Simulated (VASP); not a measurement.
# ZrGeSe (P4/nmm) in VASP: a series of runs

Runs on ZrGeSe. Level: r2SCAN. Tasks: single point.

Everything below comes from runs of VASP 6.6.1. Logs are shortened: lines on timing, memory, paths and dates and some standing lists are left out, and cuts for length are marked.

### Step 1. The cell of the first run

Symmetry: P4/nmm, No. 129, tetragonal system. The conventional cell has a = 3.744 Å, b = 3.744 Å, c = 8.509 Å, α = 90.00°, β = 90.00°, γ = 90.00°. Within 3.8 Å of Zr (site symmetry 4mm) lie 5 Se at 2.83 to 3.12 Å and 4 Ge at 2.89 Å and 4 Zr at 3.74 Å. Within 3.5 Å of Ge (site symmetry -4m2) lie 4 Ge at 2.65 Å and 4 Zr at 2.89 Å. Within 3.8 Å of Se (site symmetry 4mm) lie 5 Zr at 2.83 to 3.12 Å and 8 Se at 3.40 to 3.74 Å and 4 Ge at 3.70 Å.

### Step 2. Single point, r2SCAN (19.88 Å³/atom)

The input, POSCAR:

```
ZrGeSe
1.0
    3.7439785676      0.0000000000      0.0000000000
    0.0000000000      3.7439785676      0.0000000000
    0.0000000000      0.0000000000      8.5089246220
Zr Ge Se
2 2 2
Direct
    0.0000000000      0.5000000000      0.2583833081
    0.5000000000      0.0000000000      0.7416166919
    0.0000000000      0.0000000000      0.0000000000
    0.5000000000      0.5000000000      0.0000000000
    0.0000000000      0.5000000000      0.6252206353
    0.5000000000      0.0000000000      0.3747793647
```

The input, INCAR.step1:

```
PREC = Accurate
ENCUT = 520
ISMEAR = 0
SIGMA = 0.1
LREAL = F
LASPH = T
NELM = 60
NBANDS = 41
GGA = PE
ALGO = Normal
EDIFF = 1E-4
LWAVE = T
LCHARG = F
```

The input, INCAR.step2:

```
PREC = Accurate
ENCUT = 520
EDIFF = 1E-6
ISMEAR = 0
SIGMA = 0.1
LREAL = F
LASPH = T
NELM = 60
ALGO = Normal
ISIF = 2
LWAVE = F
LCHARG = F
METAGGA = R2SCAN
LMIXTAU = T
NBANDS = 41
ISTART = 1
```

The input, KPOINTS:

```
Automatic mesh
0
Gamma
  10 10 4
```

Potentials or basis: VASP PAW PBE potentials, release 64 (Zr_sv, Ge_d, Se).

On the command line:

```console
$ cat potpaw_PBE.64/Zr_sv/POTCAR potpaw_PBE.64/Ge_d/POTCAR potpaw_PBE.64/Se/POTCAR > POTCAR
$ cp INCAR.step1 INCAR
$ mpirun -np 1 vasp_std > vasp.out
$ cp INCAR.step2 INCAR
$ mpirun -np 1 vasp_std > vasp.out
```

OUTCAR:

```text
PREC = Accurate
   ENCUT = 520
   EDIFF = 1E-6
   ISMEAR = 0
   LREAL = F
   LASPH = T
   NELM = 60
   ISIF = 2
   METAGGA = R2SCAN
   ISTART = 1

 ion  position               nearest neighbor table
   1  0.000  0.500  0.258-   6 2.83   6 2.83   6 2.83   6 2.83   4 2.89   4 2.89   3 2.89   3 2.89
                             5 3.12
   2  0.500  0.000  0.742-   5 2.83   5 2.83   5 2.83   5 2.83   4 2.89   3 2.89   3 2.89   4 2.89
                             6 3.12
   3  0.000  0.000  0.000-   4 2.65   4 2.65   4 2.65   4 2.65   2 2.89   2 2.89   1 2.89   1 2.89

   4  0.500  0.500  0.000-   3 2.65   3 2.65   3 2.65   3 2.65   2 2.89   1 2.89   1 2.89   2 2.89

   5  0.000  0.500  0.625-   2 2.83   2 2.83   2 2.83   2 2.83   1 3.12
   6  0.500  0.000  0.375-   1 2.83   1 2.83   1 2.83   1 2.83   2 3.12

  LATTYP: Found a simple tetragonal cell.
 ALAT       =     3.7439785676
 C/A-ratio  =     2.2726958684

  Lattice vectors:

 A1 = (   3.7439785676,   0.0000000000,   0.0000000000)
 A2 = (   0.0000000000,   3.7439785676,   0.0000000000)
 A3 = (   0.0000000000,   0.0000000000,   8.5089246220)

Analysis of symmetry for initial positions (statically):
=====================================================================
 Subroutine PRICEL returns:
 Original cell was already a primitive cell.

 Routine SETGRP: Setting up the symmetry group for a
 simple tetragonal supercell.

 Subroutine GETGRP returns: Found 16 space group operations
 (whereof  8 operations were pure point group operations)
 out of a pool of 16 trial point group operations.

The static configuration has the point symmetry D_2d.
 The point group associated with its full space group is D_4h.

Analysis of symmetry for dynamics (positions and initial velocities):
=====================================================================
 Subroutine PRICEL returns:
 Original cell was already a primitive cell.

 Routine SETGRP: Setting up the symmetry group for a
 simple tetragonal supercell.

 Subroutine GETGRP returns: Found 16 space group operations
 (whereof  8 operations were pure point group operations)
 out of a pool of 16 trial point group operations.

The dynamic configuration has the point symmetry D_2d.
 The point group associated with its full space group is D_4h.

 Subroutine INISYM returns: Found 16 space group operations
 (whereof  8 operations are pure point group operations),
 and found     1 'primitive' translations

----------------------------------------------------------------------------------------

[... 106 lines left out ...]
   ISIF   =      2    stress and relaxation
   ISYM   =      2    0-nonsym 1-usesym 2-fastsym
   POTIM  = 0.5000    time-step for ionic-motion
   TEBEG  =    0.0;   TEEND  =   0.0 temperature during run
   PSTRESS=    0.0 pullay stress
   NELECT =      64.0000    total number of electrons
   NUPDOWN=      -1.0000    fix difference up-down
   EMIN   =  10.00;   EMAX   =-10.00  energy-range for DOS
   EFERMI =   0.00;   METHOD = LEGACY
   ISMEAR =     0;   SIGMA  =   0.10  broadening in eV -4-tet -1-fermi 0-gaus
   EFERMI_NEDOS =   21; number of points for ismear=-14 and -15
   IALGO  =     38    algorithm
   IMIX   =      4    mixing-type and parameters
     AMIX     =   0.40;   BMIX     =  1.00
     AMIX_MAG =   1.60;   BMIX_MAG =  1.00
  volume/ion in A,a.u.               =      19.88       134.15
  Fermi-wavevector in a.u.,A,eV,Ry     =   1.330315  2.513930 24.078733  1.769737
  Thomas-Fermi vector in A             =   2.459411
   LORBIT       =      0    0 simple, 1 ext, 2 COOP (PROOUT), +10 PAW based schemes
   METAGGA = R2SCAN    functional components
   LHFCALC =     F    Hartree Fock is set to
   AEXX    =    0.0000 exact exchange contribution
   IVDW    =     0    specifies the selected vdW correction
   LEPSILON=     F    determine dielectric tensor
   LRPA    =     F    only Hartree local field effects (RPA)
 non-spin polarized calculation
 Gauss-broadening in eV      SIGMA  =   0.10
  energy-cutoff  :      520.00
  volume of cell :      119.27
 maximum number of plane-waves:      3232
 NGX is ok and might be reduce to    28
   NGX = 13   NGY = 13   NGZ = 31

 number of electron      63.9999952 magnetization

 Free energy of the ion-electron system (eV)
  ---------------------------------------------------
  ext. energy  EPLUGINS =         0.00000000
  ---------------------------------------------------
  free energy    TOTEN  =      -108.91845142 eV

  energy without entropy =     -108.91301701  energy(sigma->0) =     -108.91573421

 E-fermi :   8.0939     XC(G=0): -11.8373

 val. band max:        8.0382007013   @ k =   0.3000   0.1000   0.0000
 cond. band min:       8.0996882460   @ k =   0.2000   0.2000   0.0000
 fundamental gap:      0.0614875447
 Fermi energy:         8.0939237744

 k-point     1 :       0.0000    0.0000    0.0000
  band No.  band energies     occupation
      1     -43.6081      2.00000
      2     -43.6076      2.00000
      3     -20.9543      2.00000
      4     -20.9292      2.00000
      5     -20.8946      2.00000
      6     -20.8946      2.00000
[... 1045 lines left out ...]
     40      11.4433      0.00000
     41      11.6077      0.00000

 [... further k-points ...]

------------------------ aborting loop because EDIFF is reached ----------------------------------------

  FORCE on cell =-STRESS in cart. coord.  units (eV):
  Direction    XX          YY          ZZ          XY          YZ          ZX
  --------------------------------------------------------------------------------------
  -------------------------------------------------------------------------------------
  Total       -2.1865943     -2.1865943     -2.1476967      0.0000000      0.0000000      0.0000000
  in kB      -29.3722630    -29.3722630    -28.8497558      0.0000000      0.0000000      0.0000000
  external PRESSURE =     -29.1980939 kB  Pullay stress =       0.0000000 kB

 VOLUME and BASIS-vectors are now :
 -----------------------------------------------------------------------------
  energy-cutoff  :      520.00
  volume of cell :      119.27
      direct lattice vectors                 reciprocal lattice vectors
     3.743978568  0.000000000  0.000000000     0.267095546  0.000000000  0.000000000
     0.000000000  3.743978568  0.000000000     0.000000000  0.267095546  0.000000000
     0.000000000  0.000000000  8.508924622     0.000000000  0.000000000  0.117523664

 POSITION                                       TOTAL-FORCE (eV/Angst)
 -----------------------------------------------------------------------------------
      0.00000      1.87199      2.19856         0.000000      0.000000     -0.005266
      1.87199      0.00000      6.31036        -0.000000      0.000000      0.005266
      0.00000      0.00000      0.00000         0.000000     -0.000000      0.000000
      1.87199      1.87199      0.00000        -0.000000      0.000000      0.000000
      0.00000      1.87199      5.31996         0.000000     -0.000000     -0.002107
      1.87199      0.00000      3.18897        -0.000000      0.000000      0.002107
 -----------------------------------------------------------------------------------
    total drift:                                0.000000      0.000000     -0.000000

  FREE ENERGIE OF THE ION-ELECTRON SYSTEM (eV)
  ---------------------------------------------------
  free  energy   TOTEN  =      -108.9184514181 eV

  energy  without entropy=     -108.9130170068  energy(sigma->0) =     -108.91573421
```

OUTCAR.step1:

```text
PREC = Accurate
   ENCUT = 520
   ISMEAR = 0
   LREAL = F
[... 1300 lines left out ...]
      0.00000      0.00000      0.00000        -0.000000      0.000000      0.000000
      1.87199      1.87199      0.00000         0.000000     -0.000000      0.000000
      0.00000      1.87199      5.31996        -0.000000      0.000000     -0.077974
      1.87199      0.00000      3.18897         0.000000      0.000000      0.077974
 -----------------------------------------------------------------------------------
    total drift:                                0.000000      0.000000     -0.000000

  FREE ENERGIE OF THE ION-ELECTRON SYSTEM (eV)
  ---------------------------------------------------
  free  energy   TOTEN  =       -39.3464314575 eV

  energy  without entropy=      -39.3413786570  energy(sigma->0) =      -39.34390506
```

Run time: 12 min. Hardware: 1 thread of Intel Xeon Platinum 8488C (Sapphire Rapids), shared host; peak memory 0.41 GiB.

Results:

```
Free energy            : -108.9185 eV
Pressure               : -2.9 GPa
Largest force          : 0.005 eV/Å
Band gap on the k mesh : zero (bands 32 and 33 overlap by 0.28 eV)
```

Forces on the atoms (eV/Å):
```
Zr   0.000  0.000 -0.005
Zr   0.000  0.000  0.005
Ge   0.000  0.000  0.000
Ge   0.000  0.000  0.000
Se   0.000  0.000 -0.002
Se   0.000  0.000  0.002
```

Levels at points of the mesh, in eV from the Fermi level:
| k point | band 29 | band 30 | band 31 | band 32 | band 33 | band 34 | band 35 | band 36 |
| --- | --- | --- | --- | --- | --- | --- | --- | --- |
| (0.00, 0.00, 0.00) | -2.20 | -2.10 | -2.10 | -1.12 | -0.10 | 0.45 | 1.16 | 1.27 |
| (0.50, 0.00, 0.00) | -2.03 | -2.03 | -0.66 | -0.66 | 0.43 | 0.43 | 1.98 | 1.98 |
| (0.50, 0.50, 0.00) | -3.99 | -3.99 | -2.41 | -2.41 | 2.62 | 2.62 | 2.64 | 2.64 |
| (0.00, 0.00, 0.50) | -2.89 | -2.34 | -2.02 | -2.02 | 0.19 | 0.91 | 1.19 | 1.23 |
| (0.50, 0.00, 0.50) | -1.77 | -1.77 | -0.47 | -0.47 | 0.56 | 0.56 | 1.93 | 1.93 |
| (0.50, 0.50, 0.50) | -3.50 | -3.50 | -2.42 | -2.42 | 1.38 | 1.38 | 2.62 | 2.62 |

Caveat: the PAW data sets were made with another functional, which shifts forces and pressure a little.

### Step 3. Single point, r2SCAN (20.46 Å³/atom)

This run uses another cell than the first one, of 20.46 Å³/atom.

The input, POSCAR:

```
ZrGeSe
1.0
    3.7016821241      0.0000000000      0.0000000000
    0.0000000000      3.7016821241      0.0000000000
    0.0000000000      0.0000000000      8.9580149204
Zr Ge Se
2 2 2
Direct
    0.0000000000      0.5000000000      0.2459322070
    0.5000000000      0.0000000000      0.7540677930
    0.0000000000      0.0000000000      0.0000000000
    0.5000000000      0.5000000000      0.0000000000
    0.0000000000      0.5000000000      0.6372857864
    0.5000000000      0.0000000000      0.3627142136
```

The input, INCAR.step1:

```
SYSTEM = ZrGeSe
PREC = Accurate
ENCUT = 520
ISMEAR = 0
SIGMA = 0.1
LREAL = .FALSE.
LASPH = .TRUE.
NELM = 80
NBANDS = 41
GGA = PE
ALGO = Normal
EDIFF = 1E-4
LWAVE = .TRUE.
LCHARG = .FALSE.
```

The input, INCAR.step2:

```
SYSTEM = ZrGeSe
PREC = Accurate
ENCUT = 520
EDIFF = 1E-7
ISMEAR = 0
SIGMA = 0.1
LREAL = .FALSE.
LASPH = .TRUE.
NELM = 80
ALGO = Normal
ISIF = 2
LWAVE = .FALSE.
LCHARG = .TRUE.
METAGGA = R2SCAN
LMIXTAU = .TRUE.
LELF = .TRUE.
LVHAR = .TRUE.
NBANDS = 41
ISTART = 1
```

The input, KPOINTS:

```
Automatic mesh
0
G
  10 10 4
  0 0 0
```

Potentials or basis: VASP PAW PBE potentials, release 64 (Zr_sv, Ge_d, Se).

On the command line:

```console
$ cat potpaw_PBE.64/Zr_sv/POTCAR potpaw_PBE.64/Ge_d/POTCAR potpaw_PBE.64/Se/POTCAR > POTCAR
$ cp INCAR.step1 INCAR
$ mpirun -np 1 vasp_std > vasp.out
$ cp INCAR.step2 INCAR
$ mpirun -np 1 vasp_std > vasp.out
```

Run time: 32 min. Hardware: 1 thread of Oxide Virtual Turin-like, shared host; peak memory 0.4 GiB.

The run converged. Its results:

| Item | Value |
| --- | --- |
| Free energy | -108.8425 eV |
| Pressure | -3.2 GPa |
| Largest force | 0.007 eV/Å |
| Band gap on the k mesh | zero (bands 32 and 33 overlap by 0.16 eV) |

Forces in eV/Å, atoms in the order of the input:
```
Zr   0.000  0.000 -0.006
Zr   0.000  0.000  0.006
Ge   0.000  0.000  0.000
Ge   0.000  0.000  0.000
Se   0.000  0.000 -0.007
Se   0.000  0.000  0.007
```

Levels at points of the mesh, in eV from the Fermi level:
| k point | band 28 | band 29 | band 30 | band 31 | band 32 | band 33 | band 34 | band 35 | band 36 | band 37 |
| --- | --- | --- | --- | --- | --- | --- | --- | --- | --- | --- |
| (0.00, 0.00, 0.00) | -2.64 | -2.20 | -2.20 | -2.14 | -1.52 | 0.12 | 0.98 | 1.40 | 1.46 | 1.56 |
| (0.50, 0.00, 0.00) | -3.14 | -2.06 | -2.06 | -0.50 | -0.50 | 0.15 | 0.15 | 2.19 | 2.19 | 2.69 |
| (0.50, 0.50, 0.00) | -4.27 | -3.60 | -3.60 | -2.34 | -2.34 | 2.41 | 2.41 | 2.83 | 2.83 | 3.16 |
| (0.00, 0.00, 0.50) | -2.97 | -2.94 | -2.21 | -2.05 | -2.05 | 0.26 | 1.28 | 1.43 | 1.43 | 1.61 |
| (0.50, 0.00, 0.50) | -3.43 | -1.60 | -1.60 | -0.41 | -0.41 | 0.18 | 0.18 | 2.23 | 2.23 | 2.40 |
| (0.50, 0.50, 0.50) | -4.27 | -3.27 | -3.27 | -2.34 | -2.34 | 1.29 | 1.29 | 2.83 | 2.83 | 3.11 |

Caveat: the cell stands under tension; the PAW data sets were made with another functional, which shifts forces and pressure a little.

The gap in the log of VASP goes by the Fermi energy; the results here count the filled bands.